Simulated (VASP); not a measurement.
## AlN: energy above the lowest point, EXX+RPA against volume, fitted and tested on a withheld row

System: AlN, 1 Al and 1 N in the cell, space group F-43m. From the study “RPA total energies of AlN”.

Method: exact exchange and RPA correlation on PBE orbitals, beside r2SCAN, beside HSE06; plane waves and PAW (VASP 6.6.1). PBE puts the volume 0.20 % above EXX+RPA, at roughly 1/16 of its cost. r2SCAN puts the volume 2.0 % below EXX+RPA, at roughly 1/6 of its cost. HSE06 puts the volume 2.4 % below EXX+RPA, at roughly 1/3 of its cost. Exact exchange and correlation are taken on one coarse mesh and aren't self-consistent; the correlation energy is extrapolated in the response cutoff by the program, which at the first volume adds -634 meV an atom to the value at the highest cutoff and varies with the volume; a small fit error says nothing about that part. NBANDS follows the largest plane-wave count of any k point, which rises in steps with the volume.

Results; the value marked ? is withheld:

```csv
volume (Å³/atom),"energy above the lowest point, EXX+RPA (meV/atom)"
9.7922,45.00
10.105,16.13
10.417,?
10.73,0.00
11.042,8.71
```

Q: Fit the rows given and predict the energy above the lowest point, EXX+RPA at volume = 10.417 Å³/atom.

**Law.** Energy against volume follows the Birch–Murnaghan form, which is a polynomial in the Eulerian strain: second order (which fixes B′ at 4), a parabola in t = (V/10.417)^(−2/3) − 1. In symbols, E = c0 + c1 t + c2 t², with energy above the lowest point, EXX+RPA in meV/atom.

**Fit.** Least squares on 4 rows gives c0 = 1.8596, c1 = 391.758 and c2 = 15022.9.

```csv
volume (Å³/atom),t,computed,fit,computed − fit
9.7922,0.042097,45.00,44.975,0.025
10.105,0.020479,16.13,16.183,-0.053
10.73,-0.019543,0.00,-0.059,0.059
11.042,-0.0381,8.71,8.741,-0.031
```

The slope vanishes at t = -0.01304, so the minimum lies at V = 10.417 × (1 + t)^(−3/2) = 10.62 Å³/atom. There B = V d²E/dV² = (4/9)(1 + t)² (d²E/dt²) / V = 196 GPa.

**Prediction.** At volume = 10.417 Å³/atom, t = 0, so the law predicts 1.860 meV/atom. The computed value is 1.77 meV/atom, 0.090 below the prediction. The row lies between fitted rows, so this is an interpolation.

Wall times in the study that this comes from, which may hold more runs than are used here (VASP, PBE, AlN, 2 atoms, k-mesh 4×4×4, cutoff 570 eV), all on 8 MPI ranks of Intel Xeon 6975P-C (Granite Rapids), shared host:

| run | bands | screening cutoff | runs | wall time |
| --- | --- | --- | --- | --- |
| empty bands | – | – | 5 | 2.6 to 3.4 s each |
| ALGO = ACFDT | 616 | 200 eV | 1 | 18 s |
| SCF | – | – | 9 | 1.4 to 2.4 s each |
| ALGO = ACFDT | 632 | 200 eV | 1 | 14 s |
| ALGO = ACFDT | 648 | 200 eV | 1 | 19 s |
| ALGO = ACFDT | 680 | 200 eV | 1 | 20 s |
| ALGO = ACFDT | 696 | 200 eV | 1 | 21 s |

Each time is that of one step. Some steps read the files of earlier runs, which need not all be listed here.

[Lines on the potential files, build, host, timing and source positions are cut from VASP's logs without a mark.]

[Logs are printed without paths, hosts, clocks, repeated set-up lines and the standing remarks that a program may print on its own settings, such as how far it seeks lower states.]

[Hosts, paths, dates, database ids (printed as entryN), source tags and the programs' standing remarks are cut or masked in the printed files.]

[Pressures printed for these runs are not shown converged in the cutoff: they can be off by several GPa and have the wrong sign.]
